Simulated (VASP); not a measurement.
# H on the Cu site in a supercell of Cu2O (Cuprite), part 10 of 11

Wanted: what H on the Cu site costs in Cu2O (Cuprite) and how the lattice relaxes round it. The start is a cell from a database of measured crystal structures.

VASP 6.6.1, plane waves and PAW; the level of theory is named at each step.

So far. Step 13 (Going on with the relaxation, charge 2): Levels at the Fermi energy are partly filled: the carrier is shared among close levels or spread over a band.

The database entry behind the starting cell differs from later determinations by our own check (0.1 to 0.3 % short, probably kX units), so it need not match the best structure at ambient conditions.

### 14. Relaxing the defect, charge -2

Level of this step: PBE, no spin polarisation; plane waves and PAW (H, Cu, O) (VASP).

This cell carries charge -2, set by NELECT and balanced by a uniform background.

File INCAR:

```
SYSTEM = Cu15HO8
PREC = Normal
ENCUT = 400
EDIFF = 1E-05
NELM = 120
ISMEAR = 0
SIGMA = 0.05
LREAL = Auto
ALGO = Fast
GGA = PE
NELECT = 216
NBANDS = 133
LORBIT = 11
LWAVE = True
LCHARG = .FALSE.
NCORE = 4
IBRION = 2
NSW = 50
ISIF = 2
EDIFFG = -0.03
POTIM = 0.4
MAXMIX = 40
ISYM = 0
```

File POSCAR:

```
Cu15HO8
1.0
   -4.3088677702      4.3088677702      4.3088677702
    4.3088677702     -4.3088677702      4.3088677702
    4.3088677702      4.3088677702     -4.3088677702
H Cu O
1 15 8
Direct
    0.4967422600      0.7492201800      0.4988383400
    0.0000000000      0.2500000000      0.5000000000
    0.0000000000      0.7500000000      0.0000000000
    0.5000000000      0.2500000000      0.0000000000
    0.4988261800      0.5004391000      0.7460976800
    0.0000000000      0.0000000000      0.7500000000
    0.9998231200      0.5033708100      0.2473353300
    0.5025798200      0.0020836300      0.2518053700
    0.7598861800      0.5036411400      0.4992077600
    0.2387409800      0.9890576600      0.4882758500
    0.2542020000      0.5066832000      0.0033773600
    0.7500000000      0.0000000000      0.0000000000
    0.2490905200      0.2454762700      0.2524323100
    0.7571168100      0.7548025200      0.2493771500
    0.7500000000      0.2500000000      0.7500000000
    0.2537922100      0.7579845300      0.7525561200
    0.5075311800      0.4970839300      0.4974099700
    0.0000000000      0.0000000000      0.5000000000
    0.0000000000      0.5000000000      0.0000000000
    0.5000000000      0.0000000000      0.0000000000
    0.0000000000      0.0000000000      0.0000000000
    0.5000000000      0.5000000000      0.0000000000
    0.4957000100      0.9988470100      0.4862014100
    0.0000000000      0.5000000000      0.5000000000
```

File KPOINTS:

```
Automatic mesh
0
Gamma
2 2 2
0 0 0
```

Potentials, in the order of the species: H, Cu and O (PBE family, release 64).

Run with:

```bash
> mpirun -np 4 vasp_std
```

The log of the run:

```text
[... set-up lines as in an earlier step ...]
 entering main loop
       N       E                     dE             d eps       ncg     rms          rms(c)
DAV:   1     0.248145189674E+04    0.24815E+04   -0.75645E+04  2128   0.205E+03
DAV:   2     0.512370156791E+03   -0.19691E+04   -0.18772E+04  2128   0.524E+02
DAV:   3    -0.290712115804E+02   -0.54144E+03   -0.50327E+03  2535   0.272E+02
DAV:   4    -0.117050913613E+03   -0.87980E+02   -0.83145E+02  3236   0.117E+02
DAV:   5    -0.120661853617E+03   -0.36109E+01   -0.35530E+01  3072   0.327E+01BRMIX: very serious problems
 the old and the new charge density differ
 old charge density:   214.00000 new  216.00006
    0.349E+01
RMM:   6    -0.107356729765E+03    0.13305E+02   -0.17936E+02  2285   0.818E+01    0.231E+01
RMM:   7    -0.972116869551E+02    0.10145E+02   -0.58642E+01  2291   0.499E+01    0.685E+00
RMM:   8    -0.972267067951E+02   -0.15020E-01   -0.42028E+00  2298   0.469E+00    0.449E+00
RMM:   9    -0.972179859733E+02    0.87208E-02   -0.19839E+00  2367   0.632E+00    0.301E+00
[...]
RMM:  15    -0.970427093136E+02   -0.98527E-04   -0.46651E-04  2431   0.991E-02    0.517E-02
RMM:  16    -0.970426829886E+02    0.26325E-04   -0.14986E-04  2131   0.542E-02    0.234E-02
RMM:  17    -0.970426806263E+02    0.23623E-05   -0.75645E-05  1907   0.352E-02
   1 F= -.97042681E+02 E0= -.97042607E+02  d E =-.970427E+02
[... from here on, the cycles between the ionic steps are left out ...]
   2 F= -.97193536E+02 E0= -.97193438E+02  d E =-.150855E+00
   5 F= -.97264073E+02 E0= -.97263877E+02  d E =-.559459E-01
   9 F= -.97401156E+02 E0= -.97395524E+02  d E =-.697924E-02
  13 F= -.97821991E+02 E0= -.97812663E+02  d E =-.427814E+00
  17 F= -.97953695E+02 E0= -.97943559E+02  d E =-.796453E-01
  21 F= -.98671124E+02 E0= -.98662311E+02  d E =-.708039E+00
  25 F= -.98825766E+02 E0= -.98818460E+02  d E =-.128549E+00
  29 F= -.98892488E+02 E0= -.98886160E+02  d E =-.379397E-01
  33 F= -.98978069E+02 E0= -.98972256E+02  d E =-.427896E-01
  37 F= -.99051057E+02 E0= -.99045748E+02  d E =-.412112E-01
  41 F= -.99093896E+02 E0= -.99088069E+02  d E =-.935927E-02
  45 F= -.99102878E+02 E0= -.99097167E+02  d E =-.898219E-02
  49 F= -.99121506E+02 E0= -.99115767E+02  d E =-.578438E-02
  50 F= -.99125407E+02 E0= -.99119702E+02  d E =-.390065E-02
 trial-energy change:   -0.003901  1 .order   -0.003578   -0.004346   -0.002809
 step:   0.8515(harm=  1.5005)  dis= 0.01063  next Energy=   -99.126328 (dE=-0.482E-02)
 writing wavefunctions
```

It took 27 min on 4 MPI ranks of AMD EPYC 7R43, shared host; peak memory 0.64 GiB.

From OUTCAR (step 14):

```text
 ion  position               nearest neighbor table
   1  0.497  0.749  0.499-
   2  0.000  0.250  0.500-  18 1.87  24 1.87
   3  0.000  0.750  0.000-  19 1.87  21 1.87
   4  0.500  0.250  0.000-  20 1.87  22 1.87
   5  0.499  0.500  0.746-  17 1.87  22 1.89
   6  0.000  0.000  0.750-  18 1.87  21 1.87
   7  1.000  0.503  0.247-  19 1.84  24 1.89
   8  0.503  0.002  0.252-  23 1.78  20 1.87
   9  0.760  0.504  0.499-  24 1.80  17 1.86
  10  0.239  0.989  0.488-  18 1.84  23 1.90
  11  0.254  0.507  0.003-  22 1.86  19 1.87
  12  0.750  0.000  0.000-  20 1.87  21 1.87
  13  0.249  0.245  0.252-  21 1.86  17 1.88
  14  0.757  0.755  0.249-  18 1.84  22 1.89
  15  0.750  0.250  0.750-  19 1.87  23 1.92
[...]
23  0.496  0.999  0.486-   8 1.78  10 1.90  15 1.92
  24  0.000  0.500  0.500-   9 1.80   2 1.87   7 1.89  16 1.90

 k-point     1 :       0.0000    0.0000    0.0000
  band No.  band energies     occupation
    ...
    105       3.6805      2.00000
    106       3.7948      2.00000
    107       3.8036      2.00000
    108       4.1154      2.00000
    109       4.9713      0.78575
    110       5.2392      0.00000
    111       5.2512      0.00000
    112       5.6090      0.00000
    113       5.6442      0.00000
    114       5.8214      0.00000
    ...

  Total        5.8540426      5.8461002      5.8622611     -0.0320621     -0.1940399      0.1136021
  in kB       29.3100775     29.2703116     29.3512262     -0.1605290     -0.9715208      0.5687841
  external PRESSURE =      29.3105384 kB  Pullay stress =       0.0000000 kB

 POSITION                                       TOTAL-FORCE (eV/Angst)
 -----------------------------------------------------------------------------------
      3.30384      0.99799      3.30251        -0.087973      0.112179     -0.113878
     -1.07944      5.38378      3.18424        -0.008008     -0.008174      0.022847
      3.21712     -3.18584      3.23334        -0.008403     -0.016770      0.000320
      3.18511      5.39718     -1.08273         0.001483      0.005166     -0.003825
      3.15461      3.17302      1.14322        -0.001394     -0.017487      0.004032
      3.18662      3.35084     -3.12814        -0.024782      0.000022     -0.052652
     -1.13142      3.14188      5.27709         0.004469      0.046817     -0.006218
     -0.66262      3.19455      1.12752         0.052690     -0.005997     -0.000039
      1.13749      3.16975      3.15486        -0.019789      0.010649      0.042248
      1.06887      3.21588     -0.69422        -0.024724      0.028130      0.095839
      5.25600      3.14909     -1.10954        -0.014192      0.019358     -0.021053
     -3.15416      3.35634      3.20194        -0.027995     -0.008887     -0.018987
      1.13685      1.14518      1.14560        -0.032944     -0.040240     -0.037119
      0.94273      1.11097      5.48568         0.012305      0.038481     -0.026501
[...]
-----------------------------------------------------------------------------------
    total drift:                                0.011547     -0.020657      0.017266

  FREE ENERGIE OF THE ION-ELECTRON SYSTEM (eV)
  ---------------------------------------------------
  free  energy   TOTEN  =       -99.1254068307 eV

  energy  without entropy=      -99.1139974245  energy(sigma->0) =      -99.11970213

[... 4 parts as in an earlier step ...]

[... 11 further parts left out ...]
[key lines of the parts left out:]
E-fermi :   4.9616
```

CONTCAR:

```
Cu15HO8
   1.00000000000000
    -4.3088677702000000    4.3088677702000000    4.3088677702000000
     4.3088677702000000   -4.3088677702000000    4.3088677702000000
     4.3088677702000000    4.3088677702000000   -4.3088677702000000
  H               Cu              O
     1    15     8
Direct
     0.4990284248727824    0.7665984252178403    0.4991830268204167
     0.9942304690548882    0.2442395896586279    0.4994738595414824
     0.0055117649277565    0.7485092093995536    0.0036300486671290
     0.5006473093403200    0.2439592509509854    0.9958865082429301
     0.5008557944996430    0.4987197667180250    0.7342573490208537
     0.0258418364091239    0.0067860085416219    0.7586047503536819
     0.9769356481174627    0.4810629443903625    0.2332943267553323
     0.5015323301641925    0.0539469010264347    0.2938046021813611
     0.7339056620108715    0.4980828187247662    0.4998107295431856
     0.2926126448737945    0.0434733743597811    0.4972011725964529
     0.2366680230546221    0.4811539770951879    0.9753245122219573
     0.7610209540237944    0.0055442452884371    0.0234605878260245
     0.2658210038458635    0.2648548253435646    0.2648060147832773
     0.7654737066527628    0.7459514812245258    0.2383104616011572
     0.7085591214864395    0.2532537106748162    0.7033075759944039
     0.2413856827766706    0.7467860281202102    0.7636054263068003
     0.4988637629517008    0.5465464716767985    0.4996404160553281
     0.0134481845174758    0.9954574339250302    0.4983120961102759
     0.9879500504994583    0.4820007921648358    0.9849272576554378
     0.5014421074541957    0.9953170150485990    0.0117372613712225
     0.0080393751832956    0.0058247974531058    0.0055994634916770
     0.5007486854842006    0.4980244864961478    0.9916898485190326
     0.4997802799048631    0.9024946283213198    0.4986443216857815
     0.9937284478938307    0.5001017981794220    0.4984030326547982
```

Relaxation path (22 of 50):

```csv
step,energy less that of the first step (eV),largest force (eV/Å)
1,0.0000,1.5859
3,-0.1654,0.5612
6,-0.2520,0.5730
8,-0.3515,1.6755
10,-0.3806,1.7803
13,-0.7793,2.8764
15,-0.8146,3.0147
17,-0.9110,3.0642
20,-1.3321,1.8405
22,-1.6540,0.9780
24,-1.6947,0.9105
27,-1.8110,0.6846
29,-1.8498,0.6549
31,-1.8926,0.3855
34,-1.9645,0.2346
36,-1.9903,0.2609
38,-2.0321,0.1956
41,-2.0512,0.4208
43,-2.0594,0.1837
45,-2.0602,0.2479
48,-2.0783,0.1121
50,-2.0827,0.2988
```

The atoms that moved most (Å):

```csv
atom,dx,dy,dz,length
O23,-0.379,0.486,-0.451,0.764
Cu10,0.041,0.036,0.428,0.432
Cu8,0.409,-0.047,0.038,0.413
Cu15,-0.009,-0.394,0.037,0.396
O17,0.260,-0.241,0.166,0.391
Cu11,-0.155,-0.086,-0.065,0.189
Cu9,0.091,-0.085,-0.138,0.186
Cu6,-0.045,0.119,0.104,0.164
```

Final coordinates:

```xyz
24
Lattice="-4.3089 4.3089 4.3089 4.3089 -4.3089 4.3089 4.3089 4.3089 -4.3089" Properties=species:S:1:pos:R:3 pbc="T T T"
H     3.3038    0.9980    3.3025
Cu    3.2294    1.0749   -1.1246
Cu    3.2171   -3.1858    3.2333
Cu   -1.1238    1.0883    3.2261
Cu    3.1546    3.1730    1.1432
Cu    3.1866    3.3508   -3.1281
Cu   -1.1314    3.1419    5.2771
Cu   -0.6626    3.1946    1.1275
Cu    1.1375    3.1697    3.1549
Cu    5.3777   -1.0930    3.6146
Cu    0.9471   -1.1598    3.1993
Cu   -3.1542    3.3563    3.2019
Cu    1.1369    1.1452    1.1456
Cu    0.9427    1.1110    5.4857
Cu    1.0686    4.9923    1.1139
Cu    5.4680    1.1126    0.9676
O     2.3583    1.9474    2.3517
O     2.0696    2.2247   -2.1088
O     2.0639   -2.1937    2.0899
O    -2.1303    2.2314    2.0899
O     0.0146    0.0337    0.0356
O    -0.0475   -0.0241    4.3394
O     3.8838    0.4133    3.8936
O     4.3294   -0.0343   -0.0197
```

The run used up its steps with a largest force of 0.30 eV/Å at its last finished step, so it is continued.

### 15. Going on with the relaxation, charge -2

This cell carries charge -2, set by NELECT and balanced by a uniform background.

INCAR: that of step 14 with these lines changed.

```diff
@@ -16,3 +16,3 @@
 NCORE = 4
-IBRION = 2
+IBRION = 1
 NSW = 50
@@ -20,3 +20,3 @@
 EDIFFG = -0.03
-POTIM = 0.4
+POTIM = 0.3
 MAXMIX = 40
```

File POSCAR:

```
Cu15HO8
1.0
   -4.3088677702      4.3088677702      4.3088677702
    4.3088677702     -4.3088677702      4.3088677702
    4.3088677702      4.3088677702     -4.3088677702
H Cu O
1 15 8
Direct
    0.4990284249      0.7665984252      0.4991830268
    0.9942304691      0.2442395897      0.4994738595
    0.0055117649      0.7485092094      0.0036300487
    0.5006473093      0.2439592510      0.9958865082
    0.5008557945      0.4987197667      0.7342573490
    0.0258418364      0.0067860085      0.7586047504
    0.9769356481      0.4810629444      0.2332943268
    0.5015323302      0.0539469010      0.2938046022
    0.7339056620      0.4980828187      0.4998107295
    0.2926126449      0.0434733744      0.4972011726
    0.2366680231      0.4811539771      0.9753245122
    0.7610209540      0.0055442453      0.0234605878
    0.2658210038      0.2648548253      0.2648060148
    0.7654737067      0.7459514812      0.2383104616
    0.7085591215      0.2532537107      0.7033075760
    0.2413856828      0.7467860281      0.7636054263
    0.4988637630      0.5465464717      0.4996404161
    0.0134481845      0.9954574339      0.4983120961
    0.9879500505      0.4820007922      0.9849272577
    0.5014421075      0.9953170150      0.0117372614
    0.0080393752      0.0058247975      0.0055994635
    0.5007486855      0.4980244865      0.9916898485
    0.4997802799      0.9024946283      0.4986443217
    0.9937284479      0.5001017982      0.4984030327
```

KPOINTS is that of step 14.

Run with:

```bash
> mpirun -np 4 vasp_std
```

The log of the run:

```text
[... set-up lines as in an earlier step ...]
 entering main loop
       N       E                     dE             d eps       ncg     rms          rms(c)
DAV:   1     0.247704526491E+04    0.24770E+04   -0.75594E+04  2128   0.205E+03
DAV:   2     0.511882106913E+03   -0.19652E+04   -0.18693E+04  2128   0.525E+02
DAV:   3    -0.289577347131E+02   -0.54084E+03   -0.50277E+03  2530   0.272E+02
DAV:   4    -0.118316275192E+03   -0.89359E+02   -0.84634E+02  3270   0.117E+02
DAV:   5    -0.122148434207E+03   -0.38322E+01   -0.37737E+01  3072   0.334E+01BRMIX: very serious problems
 the old and the new charge density differ
 old charge density:   214.00000 new  215.99999
    0.340E+01
RMM:   6    -0.107492851374E+03    0.14656E+02   -0.16758E+02  2208   0.807E+01    0.219E+01
RMM:   7    -0.993411053615E+02    0.81517E+01   -0.59598E+01  2342   0.498E+01    0.703E+00
RMM:   8    -0.993303162384E+02    0.10789E-01   -0.42309E+00  2314   0.477E+00    0.475E+00
RMM:   9    -0.992405025563E+02    0.89814E-01   -0.11976E+00  2374   0.544E+00    0.306E+00
[...]
3 F= -.99128423E+02 E0= -.99122684E+02  d E =-.106096E-02
   4 F= -.99130042E+02 E0= -.99124285E+02  d E =-.161887E-02
   5 F= -.99130674E+02 E0= -.99124913E+02  d E =-.631999E-03
   6 F= -.99133527E+02 E0= -.99127796E+02  d E =-.285308E-02
   7 F= -.99135154E+02 E0= -.99129459E+02  d E =-.162664E-02
   8 F= -.99130453E+02 E0= -.99124681E+02  d E =0.470068E-02
   9 F= -.99128824E+02 E0= -.99123061E+02  d E =0.162916E-02
  10 F= -.99136713E+02 E0= -.99131055E+02  d E =-.788853E-02
  11 F= -.99140619E+02 E0= -.99135183E+02  d E =-.390668E-02
  12 F= -.99141672E+02 E0= -.99136324E+02  d E =-.105245E-02
  13 F= -.99144070E+02 E0= -.99138935E+02  d E =-.239790E-02
  14 F= -.99144568E+02 E0= -.99139503E+02  d E =-.498707E-03
  15 F= -.99144782E+02 E0= -.99139730E+02  d E =-.213387E-03
  16 F= -.99144876E+02 E0= -.99139834E+02  d E =-.943658E-04
  17 F= -.99144412E+02 E0= -.99139321E+02  d E =0.464659E-03
  18 F= -.99145586E+02 E0= -.99140632E+02  d E =-.117416E-02
  19 F= -.99147348E+02 E0= -.99142586E+02  d E =-.176206E-02
  20 F= -.99149246E+02 E0= -.99144751E+02  d E =-.189840E-02
  21 F= -.99149671E+02 E0= -.99145226E+02  d E =-.424636E-03
 BRION: g(F)=  0.180E-03 g(S)=  0.000E+00 retain N=  1 mean eig= 3.51
 eig:   3.505
 reached required accuracy - stopping structural energy minimisation
 writing wavefunctions
```

Elapsed: 9 min, on 4 MPI ranks; peak memory 0.61 GiB; 35 min of CPU time.

(Part 10 of 11 ends here.)

[Lines on the potential files, build, host, timing and source positions are cut from VASP's logs without a mark.]

[Logs are printed without paths, hosts, clocks, repeated set-up lines and the standing remarks that a program may print on its own settings, such as how far it seeks lower states.]

[Hosts, paths, dates, database ids (printed as entryN), source tags and the programs' standing remarks are cut or masked in the printed files.]

[In band tables of VASP the shares of atoms and orbitals are scaled to a sum of 1 inside the atoms' spheres.]

[Runs that stopped without an error message from VASP are left out.]
